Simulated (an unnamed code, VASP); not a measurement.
# Sn24O47 (V_O hop (2.9 A)): VASP beside the unnamed code

Aim: how closely do two programs agree when they are given the same cell, functional and k mesh? The cell is taken from a series of runs on this material, whose earlier steps may have relaxed, scaled, displaced or heated it; both programs get it as it stands.

Main program and level: unnamed code; plane waves, with VASP 6.6.1 beside it; PBEsol.

## 1. The structure

The cell holds 71 atoms: 24 Sn and 47 O. Cell: a = 9.537 Å, b = 9.537 Å, c = 9.637 Å, α = 90.0°, β = 90.0°, γ = 90.0°. It derives from SnO2 (SnO2 (P4_2/mnm)). Nearest the centre at fractional (0.375, 0.472, 0.417): O32 at 0.34 Å, Sn22 at 1.64 Å, Sn3 at 2.42 Å, O52 at 2.47 Å, O38 at 2.67 Å, Sn24 at 2.77 Å, O36 at 2.83 Å, O42 at 2.93 Å. The cell carries charge +2.

## 2. The unnamed code: single point, PBEsol, pair 1

The unnamed code runs on its default PAW (the set named soft_2) files.

A single point takes one fixed geometry, so differences don't come from the geometry; what else differs is listed under the comparison.

Input file input.yaml:

```yaml
crystal:
  lattice:
    - [9.53680188, 0.0, 0.0]
    - [0.0, 9.53680188, 0.0]
    - [0.0, 0.0, 9.63728464]
  atoms:
    - { symbol: Sn, position: [0.23646178, 0.23910248, 0.15377355] }
    - { symbol: Sn, position: [4.343e-05, -0.01036779, -0.00245485] }
    - { symbol: O, position: [0.1034417, 0.4067427, 0.16864824] }
    - { symbol: O, position: [0.40057144, 0.10027262, 0.16863565] }
    - { symbol: O, position: [0.14643979, 0.14708016, -0.00750299] }
    - { symbol: O, position: [0.34398796, 0.34207847, 0.00129839] }
    - { symbol: Sn, position: [0.25481157, 0.26756116, 0.50656149] }
    - { symbol: Sn, position: [0.00090166, 0.00377522, 0.33129332] }
    - { symbol: O, position: [0.08609751, 0.3989762, 0.50113187] }
    - { symbol: O, position: [0.40425771, 0.10817147, 0.49610046] }
    - { symbol: O, position: [0.16524521, 0.16869777, 0.33651374] }
    - { symbol: O, position: [0.35138948, 0.46691564, 0.44251262] }
    - { symbol: Sn, position: [0.24613554, 0.24694615, 0.8329437] }
    - { symbol: Sn, position: [-0.00024383, 0.00372312, 0.66712758] }
    - { symbol: O, position: [0.09707835, 0.40506766, 0.8334089] }
    - { symbol: O, position: [0.39791957, 0.09096158, 0.83315243] }
    - { symbol: O, position: [0.1533956, 0.15698688, 0.66349239] }
    - { symbol: O, position: [0.35598822, 0.34039581, 0.67921887] }
    - { symbol: Sn, position: [0.25272945, 0.7465497, 0.16556471] }
    - { symbol: Sn, position: [-0.00069876, 0.50145787, -0.00048013] }
    - { symbol: O, position: [0.10596543, 0.9086898, 0.16850818] }
    - { symbol: O, position: [0.40243443, 0.58954151, 0.16686893] }
    - { symbol: O, position: [0.15315534, 0.65437111, -0.00194025] }
    - { symbol: O, position: [0.34986287, 0.84274769, -0.00075453] }
    - { symbol: Sn, position: [0.23505035, 0.75629786, 0.49693761] }
    - { symbol: Sn, position: [-0.00305175, 0.50025291, 0.33373754] }
    - { symbol: O, position: [0.09573367, 0.91164094, 0.4981657] }
    - { symbol: O, position: [0.14621094, 0.65823373, 0.33184625] }
    - { symbol: O, position: [0.35467826, 0.834371, 0.33803513] }
    - { symbol: Sn, position: [0.2540264, 0.74758308, 0.83003977] }
    - { symbol: Sn, position: [-0.00400295, 0.50000865, 0.66750453] }
    - { symbol: O, position: [0.10035485, 0.9003927, 0.82824736] }
    - { symbol: O, position: [0.4047885, 0.59178901, 0.82746188] }
    - { symbol: O, position: [0.15907434, 0.6467077, 0.66132867] }
    - { symbol: O, position: [0.35185329, 0.8380975, 0.65695875] }
    - { symbol: Sn, position: [0.75270174, 0.24553021, 0.16571132] }
    - { symbol: Sn, position: [0.49980239, -0.00070145, -0.00110862] }
    - { symbol: O, position: [0.59149101, 0.39272157, 0.1639887] }
    - { symbol: O, position: [0.91062863, 0.09787562, 0.16446424] }
    - { symbol: O, position: [0.65498248, 0.14950472, 0.00022545] }
    - { symbol: O, position: [0.8495639, 0.34501391, 0.00171728] }
    - { symbol: Sn, position: [0.75390369, 0.24816374, 0.50030892] }
    - { symbol: Sn, position: [0.49974368, 0.00098356, 0.33393614] }
    - { symbol: O, position: [0.61282734, 0.41210143, 0.50009097] }
    - { symbol: O, position: [0.90517031, 0.09750242, 0.49783938] }
    - { symbol: O, position: [0.65277523, 0.15496624, 0.33333349] }
    - { symbol: O, position: [0.84563849, 0.34693039, 0.33092364] }
    - { symbol: Sn, position: [0.75351765, 0.24637869, 0.83522642] }
    - { symbol: Sn, position: [0.49865837, 0.00294836, 0.66483499] }
    - { symbol: O, position: [0.60263719, 0.40129392, 0.83928314] }
    - { symbol: O, position: [0.90381422, 0.09283595, 0.83441792] }
    - { symbol: O, position: [0.65137146, 0.1564932, 0.6669006] }
    - { symbol: O, position: [0.84742588, 0.34433161, 0.66895871] }
    - { symbol: Sn, position: [0.74954924, 0.75231943, 0.16515476] }
    - { symbol: Sn, position: [0.49672604, 0.49836343, -0.00144007] }
    - { symbol: O, position: [0.5950218, 0.90496546, 0.16688765] }
    - { symbol: O, position: [0.90089314, 0.59594389, 0.16662349] }
    - { symbol: O, position: [0.65007687, 0.65247085, 0.00123241] }
    - { symbol: O, position: [0.84537958, 0.8439845, -0.00179563] }
    - { symbol: Sn, position: [0.75293778, 0.75598806, 0.50019283] }
    - { symbol: Sn, position: [0.51879456, 0.49922888, 0.32657092] }
    - { symbol: O, position: [0.59854619, 0.90845208, 0.49978] }
    - { symbol: O, position: [0.90187253, 0.59952298, 0.50029153] }
    - { symbol: O, position: [0.64932706, 0.66167167, 0.33500092] }
    - { symbol: O, position: [0.84827179, 0.84890585, 0.33077756] }
    - { symbol: Sn, position: [0.74424296, 0.74803274, 0.83140521] }
    - { symbol: Sn, position: [0.51020694, 0.48531059, 0.67044881] }
    - { symbol: O, position: [0.59501511, 0.90298056, 0.83085867] }
    - { symbol: O, position: [0.9000826, 0.59773409, 0.83239071] }
    - { symbol: O, position: [0.64287933, 0.65544566, 0.65991558] }
    - { symbol: O, position: [0.84712403, 0.84688152, 0.66790016] }
total_charge: 2
basis:
  ecutwfc: 420
  xc_grid: 2
hamiltonian:
  xc: pbesol
kpoints:
  mp_grid: { grid: [2, 2, 2], shift: [0.5, 0.5, 0.5] }
scf:
  occupations: { method: fixed }
  max_iter: 150
output:
  forces: true
  eigenvalues: true
checkpoint:
  write: "../qp2.top.mesh.run"
  compress: false
  write_wavefunctions: false
  write_every: 100000
```

Run with:

```console
dft run input.yaml --threads 4 --pin off --max-ram 14131MiB --backend cpu --events-out ev --progress --plain --runs-dir out
```

Numbers of over 12 decimals in the logs are rounded to 6 here.

Output:

```text
Engine: dft, aarch64-unknown-linux-gnu
Pseudopotentials: kind: paw
Pseudopotential: Sn, paw, valence charge 14, recommended cutoff 420 eV (normal), Sn.paw
Pseudopotential: O, paw, valence charge 6, recommended cutoff 420 eV (normal), O.paw
Functional definition: PBEsol
  exchange = pbesol_x
  correlation = pbesol_c
Crystal: 71 atoms, lattice volume = 876.517 Å³
Basis set: ecut = 420 eV, 17113 PW (Γ), exchange–correlation on 128×128×144 points (8 copies of the dense FFT grid, shifted against one another)
Bands: 379, of which v1, the nominal top of the filled ones, is band 308 counted from 1 (307 counted from 0)
Symmetry: 1 space group operations
Space group: P1 (ITA 1), of the structure as read, at distance tolerance 9.6e-5 Å
k-points: 4 of 8 (time reversal used)
Non-local potential: Sn, projectors of the file, l = 0: 2, l = 1: 2, l = 2: 2, l = 3: 2
Non-local potential: O, projectors of the file, l = 0: 2, l = 1: 2, l = 2: 1
PAW form: soft (Blöchl's): semilocal exchange-correlation on the pseudo side does not see the compensation charge
PAW frozen core: Sn, regenerated for the run's functional, and the local potential with it (the file was generated under x = pbe(κ = 0.804, μ = 0.219515), c = pbe(β = 0.066725))
PAW frozen core: O, regenerated for the run's functional, and the local potential with it (the file was generated under x = pbe(κ = 0.804, μ = 0.219515), c = pbe(β = 0.066725))
PAW one-centre angular grid: Sn, 590 points (default); XC on 64 Gauss nodes
PAW one-centre angular grid: O, 110 points (default); XC on 64 Gauss nodes
Initial density: superposition of atomic densities (neutral atoms scaled as one to the charged cell's electrons: chi_scale 0, normalization atom), corrected by the library's trained network
Initial wavefunctions: pseudopotential atomic-orbital guess
Functional: x = pbesol(κ = 0.804, μ = 0.123457), c = pbesol(β = 0.046)
SCF iter   1: F=—  HF=-169174.530128 eV  |F-HF|=—  |Δ(HF+E_count)|=         —  Δρ=1.32e-2  dr2=1.51e0  ethr=1.77e-3  ⟨swp⟩=4.0  Hψ=5446  notcnv=0  defer=273
preconditioner: auto → Resta (q_TF=auto, 2.573 Å⁻¹)  ε∞=3.6  [insulator: Δε(μ)=1.733 eV  Ē_g=19.278 eV  n_scr=250 (ndim 8)  ℏωp=31.1 eV  f_vac=0.030  ε∞_Penn≈3.6]
SCF iter   2: F=—  HF=-169174.117924 eV  |F-HF|=—  |Δ(HF+E_count)|=   4.12e-1  Δρ=3.16e-3  dr2=7.25e-2  ethr=2.45e-4  ⟨swp⟩=2.0  Hψ=2239  notcnv=0  defer=275
SCF iter   3: F=—  HF=-169174.094976 eV  |F-HF|=—  |Δ(HF+E_count)|=   2.29e-2  Δρ=1.46e-3  dr2=2.46e-2  ethr=1.18e-5  ⟨swp⟩=2.0  Hψ=1841  notcnv=0  defer=188
automatic band count: iteration 3 solves 357 bands in place of 379: the levels show a gap, and the empty bands left out lie too high to hold charge; the band table lists the bands solved (type scf.n_extra_bands for more)
SCF iter   4: F=—  HF=-169174.090528 eV  |F-HF|=—  |Δ(HF+E_count)|=   4.45e-3  Δρ=1.87e-3  dr2=2.93e-2  ethr=3.99e-6  ⟨swp⟩=2.8  Hψ=2170  notcnv=0  defer=188
SCF iter   5: F=—  HF=-169174.083930 eV  |F-HF|=—  |Δ(HF+E_count)|=   6.60e-3  Δρ=3.68e-4  dr2=1.40e-3  ethr=3.99e-6  ⟨swp⟩=2.0  Hψ=1914  notcnv=0  defer=188
SCF iter   6: F=—  HF=-169174.083759 eV  |F-HF|=—  |Δ(HF+E_count)|=   1.71e-4  Δρ=1.64e-4  dr2=2.38e-4  ethr=2.27e-7  ⟨swp⟩=2.0  Hψ=1997  notcnv=0  defer=185
SCF iter   7: F=—  HF=-169174.083773 eV  |F-HF|=—  |Δ(HF+E_count)|=   1.40e-5  Δρ=4.35e-5  dr2=2.32e-5  ethr=3.87e-8  ⟨swp⟩=2.0  Hψ=1952  notcnv=0  defer=178
SCF iter   8: F=—  HF=-169174.085127 eV  |F-HF|=—  |Δ(HF+E_count)|=   1.35e-3  Δρ=1.71e-5  dr2=2.74e-6  ethr=3.77e-9  ⟨swp⟩=2.0  Hψ=1992  notcnv=0  defer=178
SCF iter   9: F=—  HF=-169174.085128 eV  |F-HF|=—  |Δ(HF+E_count)|=   1.66e-6  Δρ=1.27e-5  dr2=1.18e-6  ethr=4.44e-10  ⟨swp⟩=2.0  Hψ=1999  notcnv=0  defer=178
SCF iter  10: F=-169174.085128 eV  HF=-169174.085128 eV  |F-HF|=3.57e-8  |Δ(HF+E_count)|=   5.50e-8  Δρ=2.87e-6  dr2=6.45e-8  ethr=1.62e-11  ⟨swp⟩=12.0  Hψ=7585  notcnv=0
SCF 1 converged in 10 iterations: F = -169174.085128 eV  dr2 = 6.45e-8
  greatest PAW one-centre occupation: 0.997 electrons in one spin orbital (limit 2), on the Sn atom at site 12 (counted from 0), in its partial waves of l = 2
SCF converged after 10 iterations
Free energy (F): -169174.085128 eV
Harris-Foulkes:  -169174.085128 eV  (|F-HF|=3.57e-8)
Internal energy: -169174.085128 eV  (E = F + TS)
E sigma→0 (E₀):  -169174.085128 eV
Fermi energy:    8.845732 eV
--- Per-component energies (eV) ---
  E_band       = -1710.357613
  E_kinetic    = 12742.789049
  E_local      = -35012.613638  (includes V_loc(G=0)·N_el)
  E_nonlocal   = 1615.094250
  E_hartree    = 18088.051056
  E_xc         = -12429.973149
  E_vxc        = -6618.698290  (∫ρ·V_xc dr)
  E_paw        = -104997.216292  (= ΣΔE_a)
  E_vpaw       = -10613.146453  (= ΣTr[D̂ρ^β])
  E_aug_tail   = 0.115588  (compensation charges beyond the density's cutoff)
  E_ewald      = -49188.826678
[...]
k-point 2: bands = [... 304 lower, 8.5083, 8.5147, 8.6750, 8.8457, 10.6801, 11.9692, 12.0812, 12.4884, ... 45 higher]
  k-point 3: bands = [... 304 lower, 8.5090, 8.5317, 8.6825, 8.8428, 10.6978, 11.9358, 12.1046, 12.4121, ... 45 higher]
```

It took 90 s on 4 threads of Arm Neoverse V1, shared host; peak memory 5.4 GiB.

## 3. VASP: single point, PBEsol, pair 1

The same cell, functional and mesh now go to VASP, with its own data sets.

Lines of VASP's logs that name or quote its potential files are left out.

Input file INCAR:

```
SYSTEM = Sn24O47
PREC = Accurate
ENCUT = 520
EDIFF = 1E-06
NELM = 120
ISMEAR = 0
SIGMA = 0.01
LREAL = Auto
ALGO = Normal
GGA = PS
NELECT = 616
NBANDS = 360
LORBIT = 11
LWAVE = .FALSE.
LCHARG = .FALSE.
ISIF = 2
ISYM = 0
LASPH = .TRUE.
GGA_COMPAT = .FALSE.
EFERMI = MIDGAP
KPAR = 4
```

Input file POSCAR:

```
Sn24O47
1.0
    9.5368018790      0.0000000000      0.0000000000
    0.0000000000      9.5368018790      0.0000000000
    0.0000000000      0.0000000000      9.6372846376
Sn O
24 47
Direct
    0.2364617774      0.2391024820      0.1537735530
    0.0000434287      0.9896322107      0.9975451483
    0.2548115694      0.2675611552      0.5065614941
    0.0009016615      0.0037752188      0.3312933226
    0.2461355447      0.2469461526      0.8329437020
    0.9997561667      0.0037231190      0.6671275762
    0.2527294509      0.7465497040      0.1655647107
    0.9993012440      0.5014578677      0.9995198673
    0.2350503545      0.7562978623      0.4969376119
    0.9969482475      0.5002529089      0.3337375396
    0.2540264011      0.7475830761      0.8300397676
    0.9959970457      0.5000086504      0.6675045261
    0.7527017420      0.2455302101      0.1657113228
    0.4998023927      0.9992985544      0.9988913787
    0.7539036914      0.2481637360      0.5003089168
    0.4997436829      0.0009835621      0.3339361367
    0.7535176512      0.2463786868      0.8352264226
    0.4986583727      0.0029483627      0.6648349941
    0.7495492443      0.7523194304      0.1651547631
    0.4967260422      0.4983634324      0.9985599312
    0.7529377829      0.7559880561      0.5001928301
    0.5187945608      0.4992288761      0.3265709155
    0.7442429590      0.7480327409      0.8314052118
    0.5102069440      0.4853105913      0.6704488058
    0.1034416950      0.4067427036      0.1686482445
    0.4005714432      0.1002726248      0.1686356495
    0.1464397929      0.1470801604      0.9924970148
    0.3439879560      0.3420784670      0.0012983873
    0.0860975053      0.3989761975      0.5011318668
    0.4042577085      0.1081714722      0.4961004599
    0.1652452083      0.1686977686      0.3365137437
    0.3513894791      0.4669156408      0.4425126231
    0.0970783550      0.4050676573      0.8334089022
    0.3979195656      0.0909615815      0.8331524275
    0.1533956026      0.1569868763      0.6634923917
    0.3559882206      0.3403958065      0.6792188704
    0.1059654342      0.9086898003      0.1685081815
    0.4024344343      0.5895415082      0.1668689344
    0.1531553350      0.6543711079      0.9980597483
    0.3498628706      0.8427476864      0.9992454749
    0.0957336746      0.9116409419      0.4981657041
    0.1462109397      0.6582337282      0.3318462504
    0.3546782597      0.8343710015      0.3380351334
    0.1003548500      0.9003927006      0.8282473626
    0.4047884974      0.5917890122      0.8274618801
    0.1590743393      0.6467077016      0.6613286743
    0.3518532857      0.8380974962      0.6569587471
    0.5914910063      0.3927215723      0.1639887031
    0.9106286298      0.0978756155      0.1644642421
    0.6549824831      0.1495047214      0.0002254482
    0.8495639029      0.3450139142      0.0017172844
    0.6128273409      0.4121014266      0.5000909712
    0.9051703105      0.0975024210      0.4978393796
    0.6527752281      0.1549662367      0.3333334932
    0.8456384899      0.3469303923      0.3309236353
    0.6026371913      0.4012939229      0.8392831352
    0.9038142232      0.0928359549      0.8344179151
    0.6513714586      0.1564931953      0.6669006041
    0.8474258759      0.3443316123      0.6689587129
    0.5950218008      0.9049654637      0.1668876513
    0.9008931366      0.5959438925      0.1666234927
    0.6500768665      0.6524708523      0.0012324087
    0.8453795802      0.8439845017      0.9982043652
    0.5985461937      0.9084520763      0.4997800045
    0.9018725347      0.5995229790      0.5002915349
    0.6493270585      0.6616716676      0.3350009227
    0.8482717860      0.8489058527      0.3307775607
    0.5950151084      0.9029805648      0.8308586671
    0.9000825963      0.5977340854      0.8323907084
    0.6428793306      0.6554456592      0.6599155792
    0.8471240347      0.8468815193      0.6679001566
```

Input file KPOINTS:

```
Points of the shifted mesh
8
Reciprocal
 0.2500000000  0.2500000000  0.2500000000 1
 0.2500000000  0.2500000000  0.7500000000 1
 0.2500000000  0.7500000000  0.2500000000 1
 0.2500000000  0.7500000000  0.7500000000 1
 0.7500000000  0.2500000000  0.2500000000 1
 0.7500000000  0.2500000000  0.7500000000 1
 0.7500000000  0.7500000000  0.2500000000 1
 0.7500000000  0.7500000000  0.7500000000 1
```

Potentials, in the order of the species: Sn_d and O (PBE family, release 64).

Run with:

```console
mpirun -np 8 vasp_std
```

Output:

```text
[banner, memory and clock lines left out]
running    8 mpi-ranks, on    1 nodes
[...]
|                                                                             |
|           W    W    AA    RRRRR   N    N  II  N    N   GGGG   !!!           |
|           W    W   A  A   R    R  NN   N  II  NN   N  G    G  !!!           |
|           W    W  A    A  R    R  N N  N  II  N N  N  G       !!!           |
|           W WW W  AAAAAA  RRRRR   N  N N  II  N  N N  G  GGG   !            |
|           WW  WW  A    A  R   R   N   NN  II  N   NN  G    G                |
|           W    W  A    A  R    R  N    N  II  N    N   GGGG   !!!           |
|                                                                             |
|     For optimal performance we recommend to set                             |
|       NCORE = 2 up to number-of-cores-per-socket                            |
|     NCORE specifies how many cores store one orbital (NPAR=cpu/NCORE).      |
|     This setting can greatly improve the performance of VASP for DFT.       |
[...]
DAV:   5    -0.543134373199E+03   -0.20681E+02   -0.20402E+02  6920   0.296E+01BRMIX: very serious problems
 the old and the new charge density differ
 old charge density:   618.00000 new  616.00000
BRMIX: very serious problems
 the old and the new charge density differ
 old charge density:   618.00000 new  616.00000
BRMIX: very serious problems
 the old and the new charge density differ
 old charge density:   618.00000 new  616.00000
BRMIX: very serious problems
 the old and the new charge density differ
 old charge density:   618.00000 new  616.00000
    0.498E+01
DAV:   6    -0.479121368115E+03    0.64013E+02   -0.23567E+02  8704   0.716E+01    0.188E+01
DAV:   7    -0.480497919924E+03   -0.13766E+01   -0.30047E+01  6280   0.983E+00    0.114E+01
DAV:   8    -0.480070075690E+03    0.42784E+00   -0.48164E+00  7896   0.705E+00    0.305E+00
DAV:   9    -0.479814062698E+03    0.25601E+00   -0.11633E+00  8120   0.478E+00    0.480E-01
[...]
DAV:  15    -0.479830046994E+03    0.21494E-05   -0.26882E-05  8592   0.331E-02    0.880E-03
DAV:  16    -0.479830045411E+03    0.15835E-05   -0.12569E-05  6472   0.137E-02    0.431E-03
DAV:  17    -0.479830046186E+03   -0.77537E-06   -0.76059E-06  6184   0.115E-02
   1 F= -.47983005E+03 E0= -.47983005E+03  d E =0.000000E+00
```

OUTCAR, selected parts (step 3):

```text
 POSITION                                       TOTAL-FORCE (eV/Angst)
 -----------------------------------------------------------------------------------
      2.25509      2.28027      1.48196         0.012008      0.016765      0.006399
      0.00041      9.43793      9.61363         0.001657      0.009621     -0.010966
      2.43009      2.55168      4.88188         0.003368     -0.000725     -0.009368
      0.00860      0.03600      3.19277         0.019125      0.011009      0.018128
      2.34735      2.35508      8.02732        -0.023423     -0.018220     -0.007049
      9.53448      0.03551      6.42930        -0.012853      0.005663     -0.009463
      2.41023      7.11970      1.59559         0.004646     -0.013800     -0.014816
      9.53014      4.78230      9.63266        -0.006834      0.007951     -0.000635
      2.24163      7.21266      4.78913         0.010733     -0.017450      0.012491
      9.50770      4.77081      3.21632        -0.006923      0.001542      0.006651
      2.42260      7.12955      7.99933        -0.003116     -0.005928     -0.010580
      9.49863      4.76848      6.43293         0.000815      0.003632      0.001770
      7.17837      2.34157      1.59701         0.003368     -0.016188     -0.009365
      4.76652      9.53011      9.62660         0.008297      0.002574     -0.005381
[...]
-----------------------------------------------------------------------------------
    total drift:                               -0.016057     -0.029850     -0.029872

  FREE ENERGIE OF THE ION-ELECTRON SYSTEM (eV)
  ---------------------------------------------------
  free  energy   TOTEN  =      -479.8300461861 eV

  energy  without entropy=     -479.8300461861  energy(sigma->0) =     -479.83004619
```

The run ends at a pressure of -3.50 GPa, with forces up to 0.056 eV/Å.

## 4. Differences

Known differences besides the potentials themselves: fixed occupations in the unnamed code, narrow Gaussian smearing in VASP; the cutoff is 420 eV in the unnamed code and 520 eV in VASP (PREC = Accurate, projectors in real space); the unnamed code makes its cores anew for this functional, VASP keeps those of its PBE data sets. Total energies have different zeros and are not compared.

The two programs side by side:

```tsv
quantity	unnamed code	VASP	difference
gap on the k mesh (eV)	1.834	1.821	+0.013
```

The largest component of a force difference here is 45 meV/Å. A gap on the mesh is an upper bound, since the band edges may lie between its points. The cell carries a charge of +2 e against a uniform background, so its pressure also hangs on how the neutralising background is counted, and in a defect's cell a gap may be the spacing between its levels.

(Part 1 of 2 ends here.)

[Lines on the potential files, build, host, timing and source positions are cut from VASP's logs without a mark.]

[Logs are printed without paths, hosts, clocks, repeated set-up lines and the standing remarks that a program may print on its own settings, such as how far it seeks lower states.]

[Hosts, paths, dates, database ids (printed as entryN), source tags and the programs' standing remarks are cut or masked in the printed files.]

[VASP runs that did not converge can be left out without a line of their own.]
